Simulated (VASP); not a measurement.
# LaS2 under strain, part 3 of 5

How does the pressure of LaS2 answer to a change of volume? The bands are shown for each cell. All runs use r2SCAN. Left out of this account: 1 further run (fields: a reference on another mesh). The start is a computed cell from the Materials Project.

VASP 6.6.1; r2SCAN; plane waves and PAW (La, S).

Still holding for the runs below: Spin-orbit coupling is off here; with elements this heavy it splits and shifts levels by tenths of an eV or more.

So far, pressure (GPa): step 2 (bands, cell as listed) 0.0577; step 3 (cell volume +4.0 %) -3.01.

## Step 4: Bands, volume times 1.08

The cell is expanded evenly, with fractional positions held.

File INCAR:

```
SYSTEM = LaS2
PREC = Accurate
ENCUT = 400
EDIFF = 1E-06
NELM = 100
ISMEAR = -1
SIGMA = 0.05
LREAL = .FALSE.
ALGO = Normal
METAGGA = R2SCAN
LASPH = .TRUE.
NBANDS = 39
LORBIT = 11
LWAVE = .FALSE.
LCHARG = .FALSE.
KPAR = 4
```

File POSCAR:

```
LaS2
1.0
    4.1514895212      0.0000000000      0.0000000000
    0.0000000000      4.1514895212      0.0000000000
    0.0000000000      0.0000000000      8.5338175873
La S
2 4
Direct
    0.0000000000      0.5000000000      0.7242330000
    0.5000000000      0.0000000000      0.2757670000
    0.0000000000      0.5000000000      0.3639720000
    0.5000000000      0.0000000000      0.6360280000
    0.0000000000      0.0000000000      0.0000000000
    0.5000000000      0.5000000000      0.0000000000
```

File KPOINTS:

```
Automatic mesh
0
Gamma
8 8 4
0 0 0
```

File KPOINTS_OPT:

```
Line mode
16
Line-mode
Reciprocal
  0.00000000   0.00000000   0.00000000 GAMMA
  0.00000000   0.50000000   0.00000000 X

  0.00000000   0.50000000   0.00000000 X
  0.50000000   0.50000000   0.00000000 M

  0.50000000   0.50000000   0.00000000 M
  0.00000000   0.00000000   0.00000000 GAMMA

  0.00000000   0.00000000   0.00000000 GAMMA
  0.00000000   0.00000000   0.50000000 Z

  0.00000000   0.00000000   0.50000000 Z
  0.00000000   0.50000000   0.50000000 R

  0.00000000   0.50000000   0.50000000 R
  0.50000000   0.50000000   0.50000000 A

  0.50000000   0.50000000   0.50000000 A
  0.00000000   0.00000000   0.50000000 Z

  0.00000000   0.50000000   0.00000000 X
  0.00000000   0.50000000   0.50000000 R

  0.50000000   0.50000000   0.00000000 M
  0.50000000   0.50000000   0.50000000 A
```

The projector-augmented-wave data sets are La and S (PBE family, release 64).

Launch:

```sh
> mpirun -np 4 vasp_std
```

The log of the run:

```text
[... set-up lines as in an earlier step ...]
 entering main loop
       N       E                     dE             d eps       ncg     rms          rms(c)
DAV:   1     0.380420701353E+03    0.38042E+03   -0.14266E+04  3518   0.126E+03
DAV:   2    -0.201646323605E+02   -0.40059E+03   -0.35557E+03  3997   0.268E+02
DAV:   3    -0.106408644076E+03   -0.86244E+02   -0.78976E+02  4764   0.135E+02
DAV:   4    -0.114857885054E+03   -0.84492E+01   -0.83054E+01  6689   0.438E+01
DAV:   5    -0.115366679158E+03   -0.50879E+00   -0.50794E+00  6436   0.966E+00    0.930E+00
DAV:   6    -0.103492369946E+03    0.11874E+02   -0.33114E+00  5812   0.950E+00    0.676E+00
DAV:   7    -0.103638979481E+03   -0.14661E+00   -0.29335E+00  6068   0.643E+00    0.294E+00
DAV:   8    -0.103556462840E+03    0.82517E-01   -0.61853E-01  6118   0.402E+00    0.192E+00
DAV:   9    -0.103571356170E+03   -0.14893E-01   -0.66676E-02  6229   0.124E+00    0.402E-01
DAV:  10    -0.103570679558E+03    0.67661E-03   -0.47228E-03  6468   0.348E-01    0.205E-01
DAV:  11    -0.103571448554E+03   -0.76900E-03   -0.38357E-03  6500   0.247E-01    0.794E-02
DAV:  12    -0.103571482649E+03   -0.34094E-04   -0.48560E-04  6444   0.909E-02    0.458E-02
DAV:  13    -0.103572183753E+03   -0.70110E-03   -0.68181E-03  5652   0.418E-01    0.721E-02
DAV:  14    -0.103571440177E+03    0.74358E-03   -0.62382E-03  6220   0.453E-01    0.444E-02
DAV:  15    -0.103571476012E+03   -0.35835E-04   -0.35588E-04  6934   0.702E-02    0.363E-02
DAV:  16    -0.103571413312E+03    0.62700E-04   -0.13030E-04  6260   0.471E-02    0.486E-02
DAV:  17    -0.103571389065E+03    0.24247E-04   -0.21477E-05  6524   0.153E-02    0.506E-02
DAV:  18    -0.103571359777E+03    0.29288E-04   -0.10465E-05  5514   0.122E-02    0.543E-02
DAV:  19    -0.103571575912E+03   -0.21613E-03   -0.18629E-03  5575   0.221E-01    0.683E-02
DAV:  20    -0.103571679354E+03   -0.10344E-03   -0.20422E-04  6172   0.944E-02    0.271E-02
DAV:  21    -0.103571692291E+03   -0.12936E-04   -0.25291E-05  6095   0.303E-02    0.103E-02
DAV:  22    -0.103571690121E+03    0.21697E-05   -0.16974E-06  4019   0.130E-02    0.167E-02
DAV:  23    -0.103571688396E+03    0.17253E-05   -0.37036E-06  5412   0.906E-03    0.195E-02
DAV:  24    -0.103571695493E+03   -0.70978E-05   -0.28575E-05  5937   0.479E-02    0.517E-03
DAV:  25    -0.103571693239E+03    0.22544E-05   -0.22549E-05  5418   0.340E-02    0.484E-03
DAV:  26    -0.103571693389E+03   -0.15033E-06   -0.13178E-06  4302   0.664E-03
   1 F= -.10357169E+03 E0= -.10356716E+03  d E =-.907094E-02
 Start KPOINTS_OPT (optional k-point list driver)
k-point batch [1-45\144]
       N       E                     dE             ncg
DAV:   1     0.128632298153E+05   -0.25147E+05     3542
DAV:   2    -0.525437048337E+04   -0.18118E+05     3969
DAV:   3    -0.892889798322E+04   -0.36745E+04     4640
DAV:   4    -0.928065756997E+04   -0.35176E+03     6510
DAV:   5    -0.930074339722E+04   -0.20086E+02     6630
DAV:   6    -0.930244107405E+04   -0.16977E+01     6647
DAV:   7    -0.930252618350E+04   -0.85109E-01     6684
DAV:   8    -0.930253245148E+04   -0.62680E-02     6596
DAV:   9    -0.930253279034E+04   -0.33886E-03     6332
DAV:  10    -0.930253281983E+04   -0.29487E-04     5540
DAV:  11    -0.930253282161E+04   -0.17764E-05     4100
DAV:  12    -0.930253282195E+04   -0.34913E-06     3476
[...]
k-point batch [136-144\144]
       N       E                     dE             ncg
DAV:   1     0.373124362738E+05   -0.10099E+05      702
DAV:   2     0.337928168102E+05   -0.35196E+04      795
DAV:   3     0.331008596423E+05   -0.69196E+03      935
DAV:   4     0.330271256646E+05   -0.73734E+02     1316
DAV:   5     0.330234438090E+05   -0.36819E+01     1316
DAV:   6     0.330231072989E+05   -0.33651E+00     1324
DAV:   7     0.330230927635E+05   -0.14535E-01     1324
DAV:   8     0.330230916230E+05   -0.11405E-02     1324
DAV:   9     0.330230915699E+05   -0.53104E-04     1212
DAV:  10     0.330230915653E+05   -0.46717E-05     1172
DAV:  11     0.330230915650E+05   -0.28057E-06      900
```

Elapsed: 4.8 min, on 4 MPI ranks of Intel Xeon 6975P-C (Granite Rapids), shared host; peak memory 1.5 GiB.

OUTCAR, selected parts (step 4):

```text
  LATTYP: Found a simple tetragonal cell.
 ALAT       =     4.1514895212
 C/A-ratio  =     2.0556037884

 Found     45 irreducible k-points:

   ENCUT  =  400.0 eV  29.40 Ry    5.42 a.u.   6.77  6.77 13.92*2*pi/ulx,y,z

   NELECT =      46.0000    total number of electrons

 E-fermi :   6.1425

 k-point     1 :       0.0000    0.0000    0.0000
  band No.  band energies     occupation
    ...
     18       4.0270      2.00000
     19       4.0270      2.00000
     20       4.8211      2.00000
     21       4.8211      2.00000
     22       5.5647      1.99998
     23       6.8860      0.00000
     24       6.9049      0.00000
     25       6.9049      0.00000
     26       8.3159      0.00000
     27       8.8237      0.00000
    ...

 k-point     2 :       0.1250    0.0000    0.0000
  band No.  band energies     occupation
    ...
     18       3.9136      2.00000
     19       3.9230      2.00000
     20       4.5793      2.00000
     21       4.5891      2.00000
     22       5.5177      1.99999
     23       6.5580      0.00049
     24       6.5945      0.00024
     25       7.2217      0.00000
     26       8.3438      0.00000
     27       8.7724      0.00000
    ...

  Total       -5.0879824     -5.0879824     -4.8634355      0.0000000      0.0000000      0.0000000
  in kB      -55.4249016    -55.4249016    -52.9788465      0.0000000      0.0000000      0.0000000
  external PRESSURE =     -54.6095499 kB  Pullay stress =       0.0000000 kB

  energy-cutoff  :      400.00
  volume of cell :      147.08
      direct lattice vectors                 reciprocal lattice vectors
     4.151489521  0.000000000  0.000000000     0.240877400  0.000000000  0.000000000
     0.000000000  4.151489521  0.000000000     0.000000000  0.240877400  0.000000000
     0.000000000  0.000000000  8.533817587     0.000000000  0.000000000  0.117180850

 POSITION                                       TOTAL-FORCE (eV/Angst)
 -----------------------------------------------------------------------------------
      0.00000      2.07574      6.18047         0.000000      0.000000      0.038832
      2.07574      0.00000      2.35335         0.000000      0.000000     -0.038832
      0.00000      2.07574      3.10607         0.000000      0.000000      0.053120
      2.07574      0.00000      5.42775         0.000000      0.000000     -0.053120
      0.00000      0.00000      0.00000         0.000000      0.000000      0.000000
      2.07574      2.07574      0.00000        -0.000000     -0.000000      0.000000
 -----------------------------------------------------------------------------------
    total drift:                               -0.000000      0.000000     -0.000000

  FREE ENERGIE OF THE ION-ELECTRON SYSTEM (eV)
  ---------------------------------------------------
  free  energy   TOTEN  =      -103.5716933894 eV

  energy  without entropy=     -103.5626224497  energy(sigma->0) =     -103.56715792

 total charge
# of ion       s       p       d       f       tot
--------------------------------------------------
    1        1.980   5.700   0.515   0.146   8.340
    2        1.980   5.700   0.515   0.146   8.340
    3        1.312   2.452   0.000   0.000   3.764
    4        1.312   2.452   0.000   0.000   3.764
    5        1.370   2.239   0.000   0.000   3.608
    6        1.370   2.239   0.000   0.000   3.608
--------------------------------------------------
tot          9.323  20.781   1.029   0.291  31.424

[... 5 parts as in an earlier step ...]

[... 6 further parts left out ...]
```

Numbers from this step:

```yaml
scf_cycles: 26
free_energy_toten: -103.5717 eV
energy_at_zero_smearing: -103.5672 eV
fermi_energy: 6.143 eV
pressure: -5.461 GPa
```

The electronic bands at the labelled points (eV, zero at the Fermi level; # counts the bands kept):

```csv
point,#7,#8,#9,#10,#11,#12,#13,#14
Γ,-2.12,-1.32,-1.32,-0.58,0.74,0.76,0.76,2.17
0.53 of the way,-2.38,-2.11,-1.89,-0.86,-0.51,-0.42,1.96,2.36
X,-2.16,-2.16,-2.08,-2.08,-1.67,-1.67,2.61,2.61
0.53 of the way,-2.13,-2.13,-1.69,-1.69,0.47,0.47,2.55,2.55
M,-2.24,-2.24,-1.62,-1.62,1.60,1.60,2.55,2.55
0.47 of the way,-2.34,-2.27,-1.57,-1.24,-1.22,1.22,2.45,2.61
Γ,-2.12,-1.32,-1.32,-0.58,0.74,0.76,0.76,2.17
0.53 of the way,-2.14,-1.30,-1.30,-1.03,0.77,0.77,0.94,1.91
Z,-2.17,-1.51,-1.28,-1.28,0.77,0.77,1.25,1.56
0.47 of the way,-2.32,-1.89,-1.82,-1.36,-0.24,-0.09,1.96,2.06
R,-2.19,-2.19,-2.04,-2.04,-1.21,-1.21,2.61,2.61
0.47 of the way,-2.11,-2.11,-1.64,-1.64,0.19,0.19,2.62,2.62
A,-1.87,-1.87,-1.62,-1.62,1.60,1.60,2.62,2.62
0.47 of the way,-2.52,-1.84,-1.69,-1.51,-1.21,1.19,2.52,2.60
Z,-2.17,-1.51,-1.28,-1.28,0.77,0.77,1.25,1.56
jump to X,-2.16,-2.16,-2.08,-2.08,-1.67,-1.67,2.61,2.61
0.47 of the way,-2.14,-2.14,-2.10,-2.10,-1.42,-1.42,2.61,2.61
R,-2.19,-2.19,-2.04,-2.04,-1.21,-1.21,2.61,2.61
jump to M,-2.24,-2.24,-1.62,-1.62,1.60,1.60,2.55,2.55
0.47 of the way,-2.07,-2.07,-1.62,-1.62,1.60,1.60,2.58,2.58
A,-1.87,-1.87,-1.62,-1.62,1.60,1.60,2.62,2.62
```

Of the projections kept (La, S), the largest for each band there; the rest of the weight can lie on other orbitals:

```csv
point,#7,#8,#9,#10,#11,#12,#13,#14
Γ,S 0.84,S 0.85,S 0.85,S 0.94,La 0.96,S 0.90,S 0.90,La 0.91
X,S 0.88,S 0.88,S 0.92,S 0.92,S 0.86,S 0.86,La 0.99,La 0.99
M,S 0.83,S 0.83,S 0.84,S 0.84,S 0.86,S 0.86,La 0.99,La 0.99
Γ,S 0.84,S 0.85,S 0.85,S 0.94,La 0.96,S 0.90,S 0.90,La 0.91
Z,S 0.83,S 0.91,S 0.85,S 0.85,S 0.90,S 0.90,La 0.96,La 0.85
R,S 0.86,S 0.86,S 0.89,S 0.89,S 0.89,S 0.89,La 1.00,La 1.00
```

Force by atom:

```csv
atom,x (eV/Å),y (eV/Å),z (eV/Å),size
La1,0.0000,0.0000,0.0388,0.0388
La2,0.0000,0.0000,-0.0388,0.0388
S3,0.0000,0.0000,0.0531,0.0531
S4,0.0000,0.0000,-0.0531,0.0531
S5,0.0000,0.0000,0.0000,0.0000
S6,0.0000,0.0000,0.0000,0.0000
```

 The pressure is -5.46 GPa.

For the pressure, step 2 gave 0.0577 GPa; this run, with cell volume +8.0 %, gives -5.46 GPa.

## Step 5: Bands, sheared, principal strains -2.7, +0.8, +2.0 %

The cell is sheared at fixed volume, which lowers its symmetry.

INCAR is that of step 4.

POSCAR, as its differences from that of step 4:

```diff
@@ -2,5 +2,5 @@
 1.0
-    4.1514895212      0.0000000000      0.0000000000
-    0.0000000000      4.1514895212      0.0000000000
-    0.0000000000      0.0000000000      8.5338175873
+    4.0033200000      0.0142500000      0.0701260000
+    0.0142500000      4.1245820000     -0.0096130000
+    0.1441510000     -0.0197610000      8.2502680000
 La S
```

KPOINTS is that of step 4.

File KPOINTS_OPT:

```
Line mode
16
Line-mode
Reciprocal
  0.00000000   0.00000000   0.50000000 X
  0.00000000   0.00000000   0.00000000 GAMMA

  0.00000000   0.00000000   0.00000000 GAMMA
  0.00000000  -0.50000000   0.00000000 Y

  0.00000000  -0.50000000   0.50000000 L
  0.00000000   0.00000000   0.00000000 GAMMA

  0.00000000   0.00000000   0.00000000 GAMMA
  0.50000000   0.50000000   0.00000000 Z

  0.50000000   0.50000000   0.50000000 N
  0.00000000   0.00000000   0.00000000 GAMMA

  0.00000000   0.00000000   0.00000000 GAMMA
  0.50000000   0.00000000   0.00000000 M

  0.50000000   0.00000000   0.50000000 R
  0.00000000   0.00000000   0.00000000 GAMMA
```

Launch:

```sh
> mpirun -np 4 vasp_std
```

The log of the run:

```text
[... set-up lines as in an earlier step ...]
 entering main loop
       N       E                     dE             d eps       ncg     rms          rms(c)
DAV:   1     0.375447832319E+03    0.37545E+03   -0.14280E+04 10390   0.129E+03
DAV:   2    -0.230761688879E+02   -0.39852E+03   -0.35088E+03 11575   0.273E+02
DAV:   3    -0.107025685618E+03   -0.83950E+02   -0.76876E+02 13908   0.134E+02
DAV:   4    -0.115046743706E+03   -0.80211E+01   -0.78760E+01 19764   0.431E+01
DAV:   5    -0.115531084119E+03   -0.48434E+00   -0.48323E+00 18912   0.962E+00    0.103E+01
DAV:   6    -0.103643921169E+03    0.11887E+02   -0.32228E+00 16580   0.926E+00    0.738E+00
DAV:   7    -0.103793279757E+03   -0.14936E+00   -0.29799E+00 17984   0.658E+00    0.281E+00
DAV:   9    -0.103720114445E+03   -0.10114E-01   -0.65111E-02 18264   0.114E+00    0.487E-01
DAV:  10    -0.103719044044E+03    0.10704E-02   -0.93948E-03 19200   0.387E-01    0.216E-01
DAV:  11    -0.103719754086E+03   -0.71004E-03   -0.25756E-03 19096   0.212E-01    0.952E-02
DAV:  12    -0.103719966532E+03   -0.21245E-03   -0.36228E-04 20584   0.785E-02    0.659E-02
DAV:  13    -0.103720152558E+03   -0.18603E-03   -0.58153E-05 19288   0.403E-02    0.104E-02
DAV:  14    -0.103720152530E+03    0.28170E-07   -0.11478E-05 19152   0.206E-02    0.742E-03
DAV:  15    -0.103720152673E+03   -0.14285E-06   -0.44082E-07 10592   0.576E-03
   1 F= -.10372015E+03 E0= -.10371626E+03  d E =-.777552E-02
 Start KPOINTS_OPT (optional k-point list driver)
k-point batch [1-112\112]
       N       E                     dE             ncg
DAV:   1     0.385903509581E+05   -0.21821E+05     8879
DAV:   2    -0.719976805963E+04   -0.45790E+05     9759
DAV:   3    -0.164032680584E+05   -0.92035E+04    11661
DAV:   4    -0.172837417773E+05   -0.88047E+03    16427
DAV:   5    -0.173390212111E+05   -0.55279E+02    16056
DAV:   6    -0.173457121459E+05   -0.66909E+01    16570
DAV:   7    -0.173460570879E+05   -0.34494E+00    16112
DAV:   8    -0.173460909206E+05   -0.33833E-01    16376
DAV:   9    -0.173460929598E+05   -0.20392E-02    15848
DAV:  10    -0.173460931774E+05   -0.21760E-03    14712
DAV:  11    -0.173460931909E+05   -0.13524E-04    10992
DAV:  12    -0.173460931921E+05   -0.11917E-05     9192
DAV:  13    -0.173460931927E+05   -0.63674E-06     8976
```

It took 5.2 min on 4 MPI ranks; peak memory 2.8 GiB; 21 min of CPU time.

Parts of OUTCAR (step 5):

```text
   k-points           NKPTS =    132   k-points in BZ     NKDIM =    132   number of bands    NBANDS=     39

   ENCUT  =  400.0 eV  29.40 Ry    5.42 a.u.   6.53  6.73 13.46*2*pi/ulx,y,z

   NELECT =      46.0000    total number of electrons

 E-fermi :   6.9554

 k-point     1 :       0.0000    0.0000    0.0000
  band No.  band energies     occupation
    ...
     18       4.6571      2.00000
     19       4.8421      2.00000
     20       5.5631      2.00000
     21       5.6559      2.00000
     22       6.4982      1.99979
     23       7.6034      0.00000
     24       7.6634      0.00000
     25       7.8936      0.00000
     26       9.2925      0.00000
     27       9.7225      0.00000
    ...

  Total        0.7994524     -1.4888374      0.9440650     -0.1801277      0.1840242     -1.3849902
  in kB        9.4053666    -17.5158158     11.1066998     -2.1191589      2.1650006    -16.2940793
  external PRESSURE =       0.9987502 kB  Pullay stress =       0.0000000 kB

 POSITION                                       TOTAL-FORCE (eV/Angst)
 -----------------------------------------------------------------------------------
      0.11152      2.04798      5.97031         0.035522      0.004524     -0.067092
      2.04141      0.00168      2.31021        -0.035522     -0.004524      0.067092
      0.05959      2.05510      2.99806        -0.032447      0.005328      0.029898
      2.09334     -0.00544      5.28246         0.032447     -0.005328     -0.029898
      0.00000      0.00000      0.00000         0.077672      0.007990     -0.055043
      2.00879      2.06942      0.03026        -0.077672     -0.007990      0.055043
 -----------------------------------------------------------------------------------
    total drift:                                0.000000      0.000000     -0.000000

  FREE ENERGIE OF THE ION-ELECTRON SYSTEM (eV)
  ---------------------------------------------------
  free  energy   TOTEN  =      -103.7201526728 eV

  energy  without entropy=     -103.7123771482  energy(sigma->0) =     -103.71626491

[... 1 part as in an earlier step ...]

[... 14 further parts left out ...]
```

The path and its labels are those of the sheared lattice, so a letter need not mean the same point as in the unstrained cell.

This step gave:

- SCF cycles: 15
- irreducible k-points: 132
- symmetry operations: 2
- free energy (TOTEN): -103.7202 eV
- energy at zero smearing: -103.7163 eV
- Fermi energy: 6.955 eV
- pressure: 0.09988 GPa

Electronic bands along the path, in eV, zero at the Fermi level; # counts the bands kept:

```csv
point,#7,#8,#9,#10,#11,#12,#13,#14
X,-2.19,-1.55,-1.34,-1.21,0.73,0.95,1.26,1.58
0.47 of the way,-2.16,-1.36,-1.27,-0.96,0.72,0.89,0.95,2.02
Γ,-2.11,-1.39,-1.30,-0.46,0.65,0.71,0.94,2.34
0.47 of the way,-2.44,-2.01,-1.92,-0.74,-0.36,-0.07,1.71,2.46
Y,-2.28,-2.27,-2.14,-2.13,-1.69,-1.69,2.88,2.88
jump to L,-2.25,-2.24,-2.11,-2.09,-1.27,-1.25,2.89,2.89
0.47 of the way,-2.22,-2.15,-2.07,-1.17,-0.59,-0.20,2.06,2.39
Γ,-2.11,-1.39,-1.30,-0.46,0.65,0.71,0.94,2.34
0.47 of the way,-2.51,-2.35,-1.87,-1.54,-1.04,1.28,2.39,2.79
Z,-2.41,-2.38,-1.58,-1.55,1.67,1.77,2.79,2.80
jump to N,-1.94,-1.93,-1.56,-1.52,1.67,1.77,2.90,2.90
0.47 of the way,-2.49,-2.27,-1.68,-1.36,-1.24,1.35,2.71,2.83
Γ,-2.11,-1.39,-1.30,-0.46,0.65,0.71,0.94,2.34
0.47 of the way,-2.42,-2.18,-1.93,-0.73,-0.34,-0.23,1.82,2.45
M,-2.39,-2.37,-2.30,-2.25,-1.75,-1.73,2.90,2.90
jump to R,-2.39,-2.37,-2.29,-2.25,-1.29,-1.13,2.91,2.92
0.53 of the way,-2.26,-2.12,-2.09,-1.04,-0.30,-0.15,1.89,2.32
Γ,-2.11,-1.39,-1.30,-0.46,0.65,0.71,0.94,2.34
```

Of the projections kept (La, S), the largest for each band there; the rest of the weight can lie on other orbitals:

```csv
point,#7,#8,#9,#10,#11,#12,#13,#14
X,S 0.81,S 0.90,S 0.84,S 0.85,S 0.89,S 0.90,La 0.95,La 0.82
Γ,S 0.83,S 0.84,S 0.84,S 0.93,La 0.94,S 0.88,S 0.89,La 0.89
Y,S 0.86,S 0.85,S 0.91,S 0.91,S 0.86,S 0.86,La 0.98,La 0.98
L,S 0.85,S 0.86,S 0.86,S 0.86,S 0.88,S 0.87,La 1.00,La 1.00
Γ,S 0.83,S 0.84,S 0.84,S 0.93,La 0.94,S 0.88,S 0.89,La 0.89
Z,S 0.81,S 0.81,S 0.83,S 0.83,S 0.86,S 0.85,La 0.98,La 0.98
```

Force by atom:

```csv
atom,x (eV/Å),y (eV/Å),z (eV/Å),size
La1,0.0355,0.0045,-0.0671,0.0761
La2,-0.0355,-0.0045,0.0671,0.0761
S3,-0.0324,0.0053,0.0299,0.0444
S4,0.0324,-0.0053,-0.0299,0.0444
S5,0.0777,0.0080,-0.0550,0.0955
S6,-0.0777,-0.0080,0.0550,0.0955
```

 The pressure is 0.10 GPa, and the symmetry operations fall from 16 to 2.

(Continued in part 4 of 5.)

[Lines on the potential files, build, host, timing and source positions are cut from VASP's logs without a mark.]

[Logs are printed without paths, hosts, clocks, repeated set-up lines and the standing remarks that a program may print on its own settings, such as how far it seeks lower states.]

[Hosts, paths, dates, database ids (printed as entryN), source tags and the programs' standing remarks are cut or masked in the printed files.]

[A measured line is paired with the nearest computed mode of its activity, which favours agreement.]

[In band tables of VASP the shares of atoms and orbitals are scaled to a sum of 1 inside the atoms' spheres.]
